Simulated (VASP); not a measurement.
# SrSi2Pd2 (I4/mmm) in VASP: single point with r2SCAN

Aim: the single point of SrSi2Pd2 with r2SCAN.

All numbers are computed with VASP 6.6.1; they aren't measurements. Logs are shortened: lines on timing, memory, paths and dates and some standing lists are left out, and cuts for length are marked.

## 1. The cell of the first run

The structure is tetragonal, space group I4/mmm (No. 139). The conventional cell has a = 4.308 Å, b = 4.308 Å, c = 9.872 Å, α = 90.00°, β = 90.00°, γ = 90.00°. Si (site symmetry 4mm) has 1 Si at 2.47 Å and 4 Pd at 2.48 Å and 4 Sr at 3.29 Å within 3.3 Å. Within 4.4 Å of Sr (site symmetry 4/mmm) lie 8 Pd at 3.28 Å and 10 Si at 3.29 to 3.70 Å and 4 Sr at 4.31 Å. Within 3.3 Å of Pd (site symmetry -4m2) lie 4 Si at 2.48 Å and 4 Pd at 3.05 Å and 4 Sr at 3.28 Å.

## 2. Single point, r2SCAN

POSCAR

```
SrSi2Pd2
1.0
   -2.1542240600      2.1542240600      4.9362220000
    2.1542240600     -2.1542240600      4.9362220000
    2.1542240600      2.1542240600     -4.9362220000
Si Sr Pd
2 1 2
Direct
    0.3750000000      0.3750000000      0.0000000000
    0.6250000000      0.6250000000      0.0000000000
    0.0000000000      0.0000000000      0.0000000000
    0.7500000000      0.2500000000      0.5000000000
    0.2500000000      0.7500000000      0.5000000000
```

INCAR.step1

```
SYSTEM = SrSi2Pd2
ALGO = Normal ; EDIFF = 1E-4
ENCUT = 520 ; GGA = PE
ISMEAR = 0 ; LASPH = .TRUE.
LCHARG = .FALSE. ; LREAL = .FALSE.
LWAVE = .TRUE. ; NBANDS = 27
NELM = 80 ; PREC = Accurate
SIGMA = 0.151
```

INCAR.step2

```
SYSTEM = SrSi2Pd2
ALGO = Normal ; EDIFF = 1E-7
ENCUT = 520 ; ISIF = 2
ISMEAR = 0 ; ISTART = 1
LASPH = .TRUE. ; LCHARG = .FALSE.
LMIXTAU = .TRUE. ; LREAL = .FALSE.
LWAVE = .FALSE. ; METAGGA = R2SCAN
NBANDS = 27 ; NELM = 80
PREC = Accurate ; SIGMA = 0.151
```

KPOINTS

```
k-points
0
G
  11 11 11
  0 0 0
```

Potentials or basis: VASP PAW PBE potentials, release 64 (Si, Sr_sv, Pd).

Command:

```
$ cat potpaw_PBE.64/Si/POTCAR potpaw_PBE.64/Sr_sv/POTCAR potpaw_PBE.64/Pd/POTCAR > POTCAR
$ cp INCAR.step1 INCAR
$ mpirun -np 1 vasp_std > vasp.out
$ cp INCAR.step2 INCAR
$ mpirun -np 1 vasp_std > vasp.out
```

OUTCAR:

```text
SYSTEM = SrSi2Pd2
   EDIFF = 1E-7
   ENCUT = 520
   ISIF = 2
   ISMEAR = 0
   ISTART = 1
   LASPH = .TRUE.
   LREAL = .FALSE.
   METAGGA = R2SCAN
   NELM = 80
   PREC = Accurate

 ion  position               nearest neighbor table
   1  0.375  0.375  0.000-   2 2.47   4 2.48   5 2.48   5 2.48   4 2.48   3 3.29   3 3.29   3 3.29
                             3 3.29   3 3.70
   2  0.625  0.625  0.000-   1 2.47   4 2.48   5 2.48   4 2.48   5 2.48   3 3.29   3 3.29   3 3.29
                             3 3.29   3 3.70
   3  0.000  0.000  0.000-   4 3.28   5 3.28   4 3.28   5 3.28   4 3.28   5 3.28   4 3.28   5 3.28
                             2 3.29   2 3.29   1 3.29   1 3.29   2 3.29   1 3.29   2 3.29   1 3.29
   4  0.750  0.250  0.500-   1 2.48   2 2.48   1 2.48   2 2.48   5 3.05   5 3.05   5 3.05   5 3.05
                             3 3.28   3 3.28   3 3.28   3 3.28
   5  0.250  0.750  0.500-   1 2.48   2 2.48   1 2.48   2 2.48   4 3.05   4 3.05   4 3.05   4 3.05
                             3 3.28   3 3.28   3 3.28   3 3.28

  LATTYP: Found a body centered tetragonal cell.
 ALAT       =     4.3084481200
 C/A-ratio  =     2.2914153136

  Lattice vectors:

 A1 = (  -2.1542240600,   2.1542240600,   4.9362220000)
 A2 = (   2.1542240600,  -2.1542240600,   4.9362220000)
 A3 = (   2.1542240600,   2.1542240600,  -4.9362220000)

Analysis of symmetry for initial positions (statically):
=====================================================================
 Subroutine PRICEL returns:
 Original cell was already a primitive cell.

 Routine SETGRP: Setting up the symmetry group for a
 body centered tetragonal supercell.

 Subroutine GETGRP returns: Found 16 space group operations
 (whereof 16 operations were pure point group operations)
 out of a pool of 16 trial point group operations.

The static configuration has the point symmetry D_4h.

Analysis of symmetry for dynamics (positions and initial velocities):
=====================================================================
 Subroutine PRICEL returns:
 Original cell was already a primitive cell.

 Routine SETGRP: Setting up the symmetry group for a
 body centered tetragonal supercell.

 Subroutine GETGRP returns: Found 16 space group operations
 (whereof 16 operations were pure point group operations)
 out of a pool of 16 trial point group operations.

The dynamic configuration has the point symmetry D_4h.

 Subroutine INISYM returns: Found 16 space group operations
 (whereof 16 operations are pure point group operations),
 and found     1 'primitive' translations

----------------------------------------------------------------------------------------

[... 99 lines left out ...]
   LREAL  =      F    real-space projection
   EDIFFG = 0.1E-05   stopping-criterion for IOM
   NSW    =      0    number of steps for IOM
   IBRION =     -1    ionic relax: 0-MD 1-quasi-New 2-CG
   NFREE  =      0    steps in history (QN), initial steepest desc. (CG)
   ISIF   =      2    stress and relaxation
   ISYM   =      2    0-nonsym 1-usesym 2-fastsym
   POTIM  = 0.5000    time-step for ionic-motion
   TEBEG  =    0.0;   TEEND  =   0.0 temperature during run
   PSTRESS=    0.0 pullay stress
   NELECT =      38.0000    total number of electrons
   NUPDOWN=      -1.0000    fix difference up-down
   EMIN   =  10.00;   EMAX   =-10.00  energy-range for DOS
   EFERMI =   0.00;   METHOD = LEGACY
   ISMEAR =     0;   SIGMA  =   0.15  broadening in eV -4-tet -1-fermi 0-gaus
   EFERMI_NEDOS =   21; number of points for ismear=-14 and -15
   IALGO  =     38    algorithm
   IMIX   =      4    mixing-type and parameters
     AMIX     =   0.40;   BMIX     =  1.00
     AMIX_MAG =   1.60;   BMIX_MAG =  1.00
  volume/ion in A,a.u.               =      18.33       123.67
  Fermi-wavevector in a.u.,A,eV,Ry     =   1.220836  2.307045 20.278665  1.490440
  Thomas-Fermi vector in A             =   2.356039
   LORBIT       =      0    0 simple, 1 ext, 2 COOP (PROOUT), +10 PAW based schemes
   METAGGA = R2SCAN    functional components
   LHFCALC =     F    Hartree Fock is set to
   AEXX    =    0.0000 exact exchange contribution
   IVDW    =     0    specifies the selected vdW correction
   LEPSILON=     F    determine dielectric tensor
   LRPA    =     F    only Hartree local field effects (RPA)
 non-spin polarized calculation
 Gauss-broadening in eV      SIGMA  =   0.15
  energy-cutoff  :      520.00
  volume of cell :       91.63
 maximum number of plane-waves:      2492
 NGX is ok and might be reduce to    48
   NGX = 21   NGY = 21   NGZ = 21

 number of electron      38.0000001 magnetization

 Free energy of the ion-electron system (eV)
  ---------------------------------------------------
  ext. energy  EPLUGINS =         0.00000000
  ---------------------------------------------------
  free energy    TOTEN  =       -82.39967701 eV

  energy without entropy =      -82.37031349  energy(sigma->0) =      -82.38499525

 E-fermi :   7.3033     XC(G=0): -11.7458

 val. band max:        7.2930208570   @ k =   0.3636   0.0909  -0.0000
 cond. band min:       7.3059241612   @ k =  -0.2727   0.0909   0.0000
 fundamental gap:      0.0129033043
 Fermi energy:         7.3032621992

 k-point     1 :       0.0000    0.0000    0.0000
  band No.  band energies     occupation
      1     -28.7196      2.00000
      2     -10.2397      2.00000
      3     -10.1878      2.00000
      4     -10.1878      2.00000
      5      -3.4129      2.00000
      6      -0.5232      2.00000
[... 709 lines left out ...]
     26      13.5186      0.00000
     27      13.7775      0.00000

 [... further k-points ...]
[... 5 lines left out ...]
  --------------------------------------------------------------------------------------
  -------------------------------------------------------------------------------------
  Total        0.3980277      0.3980277      0.8465629      0.0000000      0.0000000      0.0000000
  in kB        6.9596501      6.9596501     14.8024427      0.0000000      0.0000000      0.0000000
  external PRESSURE =       9.5739143 kB  Pullay stress =       0.0000000 kB

 VOLUME and BASIS-vectors are now :
 -----------------------------------------------------------------------------
  energy-cutoff  :      520.00
  volume of cell :       91.63
      direct lattice vectors                 reciprocal lattice vectors
    -2.154224060  2.154224060  4.936222000     0.000000000  0.232102133  0.101292041
     2.154224060 -2.154224060  4.936222000     0.232102133  0.000000000  0.101292041
     2.154224060  2.154224060 -4.936222000     0.232102133  0.232102133  0.000000000

 POSITION                                       TOTAL-FORCE (eV/Angst)
 -----------------------------------------------------------------------------------
      0.00000      0.00000      3.70217        -0.000000     -0.000000     -0.129456
      0.00000      0.00000      6.17028         0.000000      0.000000      0.129456
      0.00000      0.00000      0.00000        -0.000000     -0.000000      0.000000
      0.00000      2.15422      2.46811        -0.000000     -0.000000      0.000000
      2.15422      0.00000      2.46811        -0.000000     -0.000000      0.000000
 -----------------------------------------------------------------------------------
    total drift:                                0.000000     -0.000000      0.000000

  FREE ENERGIE OF THE ION-ELECTRON SYSTEM (eV)
  ---------------------------------------------------
  free  energy   TOTEN  =       -82.3996770060 eV

  energy  without entropy=      -82.3703134855  energy(sigma->0) =      -82.38499525
```

OUTCAR.step1:

```text
SYSTEM = SrSi2Pd2
   EDIFF = 1E-4
   ENCUT = 520
   GGA = PE
   ISMEAR = 0
   LASPH = .TRUE.
   LREAL = .FALSE.
   NELM = 80
[... 957 lines left out ...]
      0.00000      0.00000      0.00000        -0.000000     -0.000000     -0.000000
      0.00000      2.15422      2.46811        -0.000000     -0.000000      0.000000
      2.15422      0.00000      2.46811        -0.000000     -0.000000     -0.000000
 -----------------------------------------------------------------------------------
    total drift:                                0.000000     -0.000000      0.000000

  FREE ENERGIE OF THE ION-ELECTRON SYSTEM (eV)
  ---------------------------------------------------
  free  energy   TOTEN  =       -26.6117062998 eV

  energy  without entropy=      -26.5798528265  energy(sigma->0) =      -26.59577956
```

Run time: 23 min. Hardware: 1 thread of Intel Xeon Platinum 8488C (Sapphire Rapids), shared host; peak memory 0.59 GiB.

What came out:

| Item | Value |
| --- | --- |
| Free energy | -82.3997 eV |
| Pressure | 1.0 GPa |
| Largest force | 0.129 eV/Å |
| Band gap on the k mesh | zero (bands 19 and 20 overlap by 1.98 eV) |

Forces on the atoms (eV/Å):
```
Si   0.000  0.000 -0.129
Si   0.000  0.000  0.129
Sr   0.000  0.000  0.000
Pd   0.000  0.000  0.000
Pd   0.000  0.000  0.000
```

Caveat: the PAW data sets were made with another functional, which shifts forces and pressure a little.
